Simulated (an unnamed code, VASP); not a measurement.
**Cross-check of Na (bcc) between VASP and the unnamed code**

One calculation is typed for both programs; each brings its own data sets. How far apart do they land? The cell is taken from a series of runs on this material, whose earlier steps may have relaxed, scaled, displaced or heated it; both programs get it as it stands.

Program: the unnamed code. Level of theory: plane waves, with VASP 6.6.1 beside it; PBE0. Results are calculated unless marked as measured.

### Step 1. The starting structure

It takes space group Im-3m (No. 229, cubic). The conventional cell has a = 4.169 Å, b = 4.169 Å, c = 4.169 Å, α = 90.00°, β = 90.00°, γ = 90.00°. Na has 8 Na at 3.61 Å nearest.

### Step 2. VASP: single point, PBE0

A single point takes one fixed geometry, so differences don't come from the geometry; what else differs is listed under the comparison.

Lines of VASP's logs that name or quote its potential files are left out.

The run reads the wave functions of an earlier VASP run, which isn't shown here.

File INCAR:

```
SYSTEM = Na
PREC = Accurate
ENCUT = 400
EDIFF = 1E-06
NELM = 100
ISMEAR = -1
SIGMA = 0.05
LREAL = .FALSE.
ALGO = Normal
LHFCALC = .TRUE.
AEXX = 0.25
GGA = PE
LASPH = .TRUE.
NBANDS = 9
PRECFOCK = Fast
LORBIT = 11
LWAVE = .FALSE.
LCHARG = .FALSE.
KPAR = 8
ISIF = 2
```

File POSCAR:

```
Na
1.0
   -2.0847440139      2.0847440139      2.0847440139
    2.0847440139     -2.0847440139      2.0847440139
    2.0847440139      2.0847440139     -2.0847440139
Na
1
Direct
    0.0000000000      0.0000000000      0.0000000000
```

File KPOINTS:

```
Automatic mesh
0
Gamma
8 8 8
0 0 0
```

Potentials, in the order of the species: Na_pv (PBE family, release 64).

Launch:

```bash
$ mpirun -np 8 vasp_std
```

Numbers of over 12 decimals in the logs are rounded to 6 here.

The program printed:

```text
[banner, memory and clock lines left out]
running    8 mpi-ranks, on    1 nodes
 distrk:  each k-point on    1 cores,    8 groups
 distr:  one band on    1 cores,    1 groups

 POSCAR found type information on POSCAR Na
 POSCAR found :  1 types and       1 ions
|                                                                             |
|           W    W    AA    RRRRR   N    N  II  N    N   GGGG   !!!           |
|           W    W   A  A   R    R  NN   N  II  NN   N  G    G  !!!           |
|           W    W  A    A  R    R  N N  N  II  N N  N  G       !!!           |
|           W WW W  AAAAAA  RRRRR   N  N N  II  N  N N  G  GGG   !            |
|           WW  WW  A    A  R   R   N   NN  II  N   NN  G    G                |
|           W    W  A    A  R    R  N    N  II  N    N   GGGG   !!!           |
|                                                                             |
|     For optimal performance we recommend to set                             |
|       NCORE = 2 up to number-of-cores-per-socket                            |
|     NCORE specifies how many cores store one orbital (NPAR=cpu/NCORE).      |
|     This setting can greatly improve the performance of VASP for DFT.       |
|     The default, NCORE=1 might be grossly inefficient on modern             |
|     multi-core architectures or massively parallel machines. Do your        |
|     Unfortunately you need to use the default for GW and RPA                |
|     calculations (for HF NCORE is supported but not extensively tested      |
|     yet).                                                                   |
|                                                                             |

 LDA part: xc-table for (Slater+PW92), standard interpolation
 found WAVECAR, reading the header
 POSCAR, INCAR and KPOINTS ok, starting setup
 FFT: planning ... GRIDC
 FFT: planning ... GRID_SOFT
 FFT: planning ... GRID
 reading WAVECAR
 the WAVECAR file was read successfully
 initial charge from wavefunction
 entering main loop
       N       E                     dE             d eps       ncg     rms          rms(c)
DAV:   1    -0.156177382681E+01   -0.15618E+01   -0.11839E-01   530   0.309E+00    0.184E-01
DAV:   2    -0.156148916335E+01    0.28466E-03   -0.23142E-03   588   0.743E-01    0.954E-02
DAV:   3    -0.156120573197E+01    0.28343E-03   -0.68440E-04   587   0.477E-01    0.408E-02
DAV:   4    -0.156117768461E+01    0.28047E-04   -0.11312E-04   564   0.191E-01    0.188E-02
DAV:   5    -0.156117472111E+01    0.29635E-05   -0.12701E-05   606   0.631E-02    0.101E-02
DAV:   6    -0.156117394500E+01    0.77611E-06   -0.11839E-06   273   0.192E-02
   1 F= -.15611739E+01 E0= -.15590551E+01  d E =-.423772E-02
```

From OUTCAR (step 2):

```text
ion  position               nearest neighbor table
   1  0.000  0.000  0.000-

  LATTYP: Found a body centered cubic cell.
 ALAT       =     4.1694880278

 Subroutine GETGRP returns: Found 48 space group operations
 (whereof 48 operations were pure point group operations)

The static configuration has the point symmetry O_h .

 Found     29 irreducible k-points:

   k-points           NKPTS =     29   k-points in BZ     NKDIM =    512   number of bands    NBANDS=      9

   dimension x,y,z NGX =    24 NGY =   24 NGZ =   24
   dimension x,y,z NGXF=    48 NGYF=   48 NGZF=   48

   ENCUT  =  400.0 eV  29.40 Ry    5.42 a.u.   5.89  5.89  5.89*2*pi/ulx,y,z

   NELECT =       7.0000    total number of electrons

 k-points in reciprocal lattice and weights: Automatic mesh
   0.00000000  0.00000000  0.00000000       0.002
   0.12500000  0.00000000  0.00000000       0.023
   0.25000000  0.00000000  0.00000000       0.023
   0.37500000  0.00000000  0.00000000       0.023
   0.50000000  0.00000000  0.00000000       0.012
   0.12500000  0.12500000  0.00000000       0.047
   0.25000000  0.12500000  0.00000000       0.094
   0.37500000  0.12500000  0.00000000       0.094
   0.25000000  0.25000000  0.00000000       0.047
[...]
0.50000000  0.50000000  0.37500000       0.023
   0.50000000  0.50000000  0.50000000       0.002

  exchange ACFDT corr.  =         0.00000000  see jH, gK, PRB 81, 115126

 average (electrostatic) potential at core
       1 -43.6357

 E-fermi :   0.6691

 k-point     1 :       0.0000    0.0000    0.0000
  band No.  band energies     occupation
      1     -27.9050      2.00000
      2     -27.9050      2.00000
      3     -27.9050      2.00000
      4      -3.9704      2.00000
      5      13.2826      0.00000
      6      13.2826      0.00000
      7      13.2827      0.00000
      8      14.2616      0.00000
      9      14.2616      0.00000

 k-point     2 :       0.1250    0.0000    0.0000
  band No.  band energies     occupation
      1     -27.9101      2.00000
      2     -27.9065      2.00000
      3     -27.9047      2.00000
      4      -3.6320      2.00000
      5      10.5829      0.00000
      6      11.9890      0.00000
      7      12.4980      0.00000
      8      12.8726      0.00000
      9      13.5611      0.00000

 k-point     3 :       0.2500    0.0000    0.0000
  band No.  band energies     occupation
      1     -27.9229      2.00000
      2     -27.9107      2.00000
      3     -27.9045      2.00000
      4      -2.6121      2.00000
      5       7.3431      0.00000
      6      10.6776      0.00000
      7      11.5267      0.00000
      8      11.6732      0.00000
      9      12.8515      0.00000

  Total        0.0228053      0.0228053      0.0228053     -0.0000000     -0.0000000     -0.0000000
  in kB        1.0081570      1.0081570      1.0081570     -0.0000000     -0.0000000     -0.0000000
  external PRESSURE =       1.0081570 kB  Pullay stress =       0.0000000 kB

  energy-cutoff  :      400.00
  volume of cell :       36.24
      direct lattice vectors                 reciprocal lattice vectors
    -2.084744014  2.084744014  2.084744014     0.000000000  0.239837600  0.239837600
     2.084744014 -2.084744014  2.084744014     0.239837600  0.000000000  0.239837600
     2.084744014  2.084744014 -2.084744014     0.239837600  0.239837600  0.000000000

 POSITION                                       TOTAL-FORCE (eV/Angst)
 -----------------------------------------------------------------------------------
      0.00000      0.00000      0.00000         0.000000     -0.000000      0.000000
 -----------------------------------------------------------------------------------
    total drift:                               -0.000000     -0.000000      0.000000

  FREE ENERGIE OF THE ION-ELECTRON SYSTEM (eV)
  ---------------------------------------------------
  free  energy   TOTEN  =        -1.5611739450 eV

  energy  without entropy=       -1.5569362243  energy(sigma->0) =       -1.55905508

 total charge
# of ion       s       p       d       tot
------------------------------------------
    1        0.099   5.972   0.000   6.071

[... 3 further parts left out ...]
```

This run has no spin polarisation. Its electron count is odd, so without a moment it is a metal by construction. The k-mesh is coarse for a metal.

### Step 3. The unnamed code: single point, PBE0

The unnamed code runs on its PAW soft_1 files.

The same cell, functional, mesh and smearing now go to the unnamed code.

File input.yaml:

```yaml
crystal:
  lattice:
    - [-2.0847440139, 2.0847440139, 2.0847440139]
    - [2.0847440139, -2.0847440139, 2.0847440139]
    - [2.0847440139, 2.0847440139, -2.0847440139]
  atoms:
    - { symbol: Na, position: [0.0, 0.0, 0.0] }
basis:
  ecutwfc: 420
  xc_grid: 2
hamiltonian:
  xc: pbe0
  pseudopotentials: { kind: paw, paw: { folder: soft_1 } }
kpoints:
  mp_grid: { grid: [8, 8, 8] }
scf:
  occupations: { method: fermi_dirac, width: 0.05 }
  max_iter: 150
output:
  forces: true
  stress: true
checkpoint:
  write: "../Na.pbe0.run"
  compress: false
  write_wavefunctions: false
  write_every: 100000
```

Launch:

```bash
$ dft run input.yaml --threads 8 --pin off --max-ram 13189MiB --backend cpu --events-out ev --progress --plain --runs-dir out
```

The program printed:

```text
Warning: output.stress: scf.convergence.dr2_threshold = 1e-7 eV (the SCF's general default) is looser than the 1e-10 eV advised for a printed stress (1e-10 eV for each atom of the cell: 1). What an SCF threshold leaves in a stress goes as its square root, and in the free energy as the threshold itself, and one threshold admits the most on a small cell: [figures from the program's tests cut] Set scf.convergence.dr2_threshold to 1e-10 eV or tighter. The threshold is an SCF's pass mark: one that does not reach it within its budget of iterations ends unconverged, or closes short of it on a stop that the run arms, and scf.convergence.dr2_threshold's page says what that costs each kind of run
Warning: output.stress: scf.exx.energy_threshold = 1e-6 eV is looser than the 1e-8 eV advised for a stress under a hybrid functional (1e-8 eV for each atom of the cell: 1). Every SCF of the exchange loop can meet its threshold on dr2 while the loop round them stops early: no threshold on dr2 bounds what that leaves in the stress. Set scf.exx.energy_threshold to 1e-8 eV or tighter. The threshold is the loop's pass mark: a loop that does not reach it within its budget of cycles ends unconverged, and scf.exx.energy_threshold's page has the law
Engine: dft, aarch64-unknown-linux-gnu
Pseudopotentials: kind: paw
Pseudopotential: Na, paw, valence charge 9, recommended cutoff 420 eV (normal), soft_1/Na.paw
Functional definition: PBE0
  parameter a = 0.25
  parameter kappa = 0.804
  parameter beta = 0.066725
  exchange = (1 - a)*pbe_x(kappa = kappa, mu = beta*pi^2/3) + a*exact_x
  correlation = pbe_c(beta = beta)
Crystal: 1 atoms, lattice volume = 36.243 Å³
Basis set: ecut = 420 eV, 683 PW (Γ), exchange–correlation on 50×50×50 points (8 copies of the dense FFT grid, shifted against one another)
Bands: 9, of which v1, the nominal top of the filled ones, is band 5 counted from 1 (4 counted from 0)
Symmetry: 48 space group operations
Space group: Im-3m (ITA 229), of the structure as read, at distance tolerance 3.3e-5 Å
k-points: 29 of 512
Non-local potential: Na, projectors of the file, l = 0: 3, l = 1: 2, l = 2: 1
PAW form: soft (Blöchl's): semilocal exchange-correlation on the pseudo side does not see the compensation charge
PAW frozen core: Na, regenerated for the run's functional, and the local potential with it (the file was generated under x = pbe(κ = 0.804, μ = 0.219515), c = pbe(β = 0.066725))
PAW one-centre angular grid: Na, 110 points (default); XC on 64 Gauss nodes
Initial density: superposition of atomic densities (chi_scale 0.1, normalization cell)
Initial wavefunctions: pseudopotential atomic-orbital guess
Functional: x = pbe(κ = 0.804, μ = 0.219515), c = pbe(β = 0.066725), warm-up for x = 0.75 pbe(κ = 0.804, μ = 0.219515) + 0.25 exact, c = pbe(β = 0.066725)
iter 1 solved again at ethr=1.36e-4 eV; its pass at ethr=1.00e-1 eV (dr2=1.22e-2 eV) is discarded
SCF iter   1: F=—  HF=-1486.411169 eV  |F-HF|=—  |Δ(HF+E_count)|=         —  Δρ=4.49e-3  dr2=1.22e-2  ethr=1.36e-4  ⟨swp⟩=5.6  Hψ=1738  notcnv=0
preconditioner: auto → none  [insulator: Δε(μ)=0.257 eV  Ē_g=7.997 eV  σ=0.050 eV  W_gap=0.84  n_scr=12 (ndim 8)  ℏωp=6.2 eV  f_vac=0.000  D(μ)=0.63/eV (n_scr^D=0)]
SCF iter   2: F=—  HF=-1486.409186 eV  |F-HF|=—  |Δ(HF+E_count)|=   1.98e-3  Δρ=1.89e-3  dr2=2.18e-3  ethr=1.36e-4  ⟨swp⟩=2.0  Hψ=513  notcnv=0
iter 3 solved again at ethr=7.94e-7 eV; its pass at ethr=2.43e-5 eV (dr2=7.14e-5 eV) is discarded
SCF iter   3: F=—  HF=-1486.409268 eV  |F-HF|=—  |Δ(HF+E_count)|=   8.14e-5  Δρ=3.55e-4  dr2=6.24e-5  ethr=7.94e-7  ⟨swp⟩=2.8  Hψ=877  notcnv=0
eigensolver tolerance schedule: the retry pair's looser diagonalisation over-reported the residual by 0.14 of it (diagonalisation noise at 0.15 of the residual, at the tolerance the schedule requests for it); recorded, not acted on — ethr = c·dr2/N_el stays at c = 1.0e-1
SCF iter   4: F=—  HF=-1486.409271 eV  |F-HF|=—  |Δ(HF+E_count)|=   3.29e-6  Δρ=4.47e-5  dr2=2.44e-7  ethr=6.94e-7  ⟨swp⟩=2.0  Hψ=397  notcnv=0
SCF iter   5: F=—  HF=-1486.409272 eV  |F-HF|=—  |Δ(HF+E_count)|=   8.68e-7  Δρ=1.16e-5  dr2=1.68e-8  ethr=2.72e-9  ⟨swp⟩=4.0  Hψ=596  notcnv=0
SCF iter   6: F=—  HF=-1486.409272 eV  |F-HF|=—  |Δ(HF+E_count)|=   1.80e-9  Δρ=2.30e-6  dr2=4.67e-10  ethr=1.87e-10  ⟨swp⟩=2.6  Hψ=409  notcnv=0
SCF iter   7: F=-1486.409272 eV  HF=-1486.409272 eV  |F-HF|=6.37e-12  |Δ(HF+E_count)|=  6.12e-11  Δρ=5.23e-7  dr2=2.33e-11  ethr=5.18e-12  ⟨swp⟩=3.0  Hψ=503  notcnv=0
SCF 1 converged in 7 iterations: F = -1486.409272 eV  dr2 = 2.33e-11
  greatest PAW one-centre occupation: 0.999 electrons in one spin orbital (limit 2), on the Na atom at site 0 (counted from 0), in its partial waves of l = 0
Initial density: handed on by an earlier stage of this run
Initial wavefunctions: those handed on with the density
Functional: x = 0.75 pbe(κ = 0.804, μ = 0.219515) + 0.25 exact, c = pbe(β = 0.066725)
Frozen-core exchange: fock
iter 1 solved again at ethr=4.73e-5 eV; its pass at ethr=1.00e-1 eV (dr2=4.26e-3 eV) is discarded
SCF iter   1: F=—  HF=-1486.667693 eV  |F-HF|=—  |Δ(HF+E_count)|=         —  Δρ=4.98e-3  dr2=4.35e-3  ethr=4.73e-5  ⟨swp⟩=3.7  Hψ=1192  notcnv=0
preconditioner: auto → none  [insulator: Δε(μ)=0.567 eV  Ē_g=9.329 eV  σ=0.050 eV  W_gap=0.88  n_scr=12 (ndim 8)  ℏωp=6.2 eV  f_vac=0.000  D(μ)=0.49/eV (n_scr^D=0)]
SCF iter   2: F=—  HF=-1486.666144 eV  |F-HF|=—  |Δ(HF+E_count)|=   1.55e-3  Δρ=1.48e-3  dr2=4.11e-4  ethr=4.61e-5  ⟨swp⟩=2.5  Hψ=521  notcnv=0
SCF iter   3: F=—  HF=-1486.666091 eV  |F-HF|=—  |Δ(HF+E_count)|=   5.32e-5  Δρ=5.57e-4  dr2=3.76e-5  ethr=4.52e-6  ⟨swp⟩=3.0  Hψ=529  notcnv=0  defer=1
SCF iter   4: F=-1486.666055 eV  HF=-1486.666054 eV  |F-HF|=2.55e-7  |Δ(HF+E_count)|=   3.64e-5  Δρ=7.84e-5  dr2=7.41e-7  ethr=4.07e-7  ⟨swp⟩=3.0  Hψ=512  notcnv=0  defer=1
SCF 2 stopped early in 4 iterations: F = -1486.666055 eV  dr2 = 7.41e-7
hybrid outer 1: dexx = +1.211e-3 eV, tail = 1.57e-5 eV
Frozen-core exchange: fock
SCF iter   1: F=—  HF=-1486.665965 eV  |F-HF|=—  |Δ(HF+E_count)|=         —  Δρ=7.88e-5  dr2=8.11e-7  ethr=8.73e-7  ⟨swp⟩=4.5  Hψ=688  notcnv=0
preconditioner: auto → none  [insulator: Δε(μ)=0.574 eV  Ē_g=9.330 eV  σ=0.050 eV  W_gap=0.87  n_scr=12 (ndim 8)  ℏωp=6.2 eV  f_vac=0.000  D(μ)=0.48/eV (n_scr^D=0)]
SCF iter   2: F=—  HF=-1486.665965 eV  |F-HF|=—  |Δ(HF+E_count)|=   3.58e-7  Δρ=1.71e-5  dr2=3.82e-8  ethr=8.84e-9  ⟨swp⟩=3.9  Hψ=553  notcnv=0
SCF iter   3: F=-1486.665965 eV  HF=-1486.665965 eV  |F-HF|=5.17e-9  |Δ(HF+E_count)|=   1.35e-9  Δρ=5.05e-6  dr2=4.22e-9  ethr=4.17e-10  ⟨swp⟩=3.1  Hψ=538  notcnv=0  defer=1
SCF 3 converged in 3 iterations: F = -1486.665965 eV  dr2 = 4.22e-9
  Residual-converged pass: ⟨swp⟩=2.7  Hψ=431  notcnv=0  max |occ|·‖R‖ = 2.4e-6 eV (tolerance 2.4e-6 eV)  dr2=4.20e-9  dr2_onsite=1.95e-9  max |Δocc| = 3.7e-14
hybrid outer 2: dexx = +8.611e-8 eV, tail = 1.35e-8 eV, Δε = 4.64e-3 eV (about 3.05e-4 eV left of the loop's levels)
hybrid SCF converged: 2 outer / 7 inner (+7 warm-up), last move |dexx| = 8.61e-8 eV, tail = 1.35e-8 eV
Stability not checked: this state was not tested for a lower state beside it, because the functional holds exact exchange (a hybrid, or Hartree-Fock), whose exchange loop this test does not read (fock_operator; see scf.lower_state_search)
Free energy (F): -1486.665965 eV
Frozen-core exchange: fock
Harris-Foulkes:  -1486.665965 eV  (|F-HF|=5.17e-9)
Internal energy: -1486.661744 eV  (E = F + TS)
E sigma→0 (E₀):  -1486.663855 eV
Entropy (-TS):   -0.004220 eV (-4.220 meV/atom)
Fermi energy:    2.024269 eV
--- Per-component energies (eV) ---
  E_band       = -271.599410
  E_kinetic    = 113.443869
  E_local      = -1593.849815  (includes V_loc(G=0)·N_el)
  E_nonlocal   = 278.557848
  E_hartree    = 554.349308
  E_xc         = -28.012900
  E_vxc        = -35.986384  (∫ρ·V_xc dr)
  E_exx        = -46.216715  (= α·E_x^exact, valence–valence)
  E_paw        = -255.881310  (= ΣΔE_a)
  E_vpaw       = -50.027835  (= ΣTr[D̂ρ^β])
  E_aug_tail   = 0.000010  (compensation charges beyond the density's cutoff)
  E_ewald      = -509.019016
  E_core_change = -0.033023  (= ΣΔE_core)
  E_smearing   = -0.004220  (= −TS)
  E_closure    = -0.000000  (closes the sum)
  Σ components = -1486.665965   (vs F -1486.665965, Δ=0.00e0)
--- Forces (eV/Å), atoms counted from 1 ---
  atom   1  Na    -0.00000000     0.00000000     0.00000000
  max |Σ_I F_I| component: 3.42e-30 eV/Å
--- Stress (GPa, compression-positive) ---
        0.339612      -0.000000      -0.000000
       -0.000000       0.339612      -0.000000
        0.000000       0.000000       0.339612
  P = ⅓ Tr σ = 0.3396 GPa (3.396 kbar)
--- Band table (eV; the first three rows and the last of 29) ---
  k-point 0: bands = ["-56.3265", "-26.4721", "-26.4721", "-26.4721", "-2.5810", "14.6124", "14.6124"]
  k-point 1: bands = ["-56.3262", "-26.4776", "-26.4738", "-26.4720", "-2.2550", "11.9420", "13.3344"]
  k-point 2: bands = ["-56.3255", "-26.4905", "-26.4780", "-26.4718", "-1.2338", "8.7119", "12.0274"]
  k-point 28: bands = ["-56.3228", "-26.4977", "-26.4977", "-26.4977", "7.0803", "7.0803", "7.5670"]
  guard bands above this table: 2 of the run's 9 bands. The solve was not asked for them (output.publish_guard_bands: true or output.eigenvalues: true publishes all)
```

The job ended after 5.5 s (8 threads of Arm Neoverse N1, shared host; peak memory 0.99 GiB).

Reading the cycles: dr2 is the Hartree energy of the density residual (eV), the measure of convergence; HF is the Harris–Foulkes estimate of the energy, which meets the free energy F at convergence.

The run ends at a pressure of 0.34 GPa.

### Step 4. Side by side

Known differences besides the potentials themselves: exact exchange at q = 0 is treated differently, which shows on coarse meshes; VASP keeps PBE cores, the unnamed code makes them for the functional; the data sets hold 9 valence electrons in the unnamed code (on its PAW soft_1 files) and 7 in VASP; the cutoff is 420 eV in the unnamed code and 400 eV in VASP; VASP takes a coarser grid for exact exchange (PRECFOCK = Fast). Total energies have different zeros and are not compared.

The two programs side by side:

```tsv
quantity	unnamed code	VASP	difference
pressure (GPa)	0.34	0.10	+0.24
```

### Step 5. What came out

| Item | Value |
| --- | --- |
| difference in pressure (single point, PBE0) | 0.24 GPa |

**Reading.** The difference in pressure is 0.24 GPa (single point, PBE0), within the 1 GPa picked in this series as the mark of a large difference. The data sets hold unlike numbers of valence electrons (9 in the unnamed code and 7 in VASP), so part of the differences may come from the potentials. Such differences can come from data sets, numerical settings and the points named under the comparisons, not from the functional's error against experiment.

[Lines on the potential files, build, host, timing and source positions are cut from VASP's logs without a mark.]

[Logs are printed without paths, hosts, clocks, repeated set-up lines and the standing remarks that a program may print on its own settings, such as how far it seeks lower states.]

[Hosts, paths, dates, database ids (printed as entryN), source tags and the programs' standing remarks are cut or masked in the printed files.]

[VASP runs that did not converge can be left out without a line of their own.]
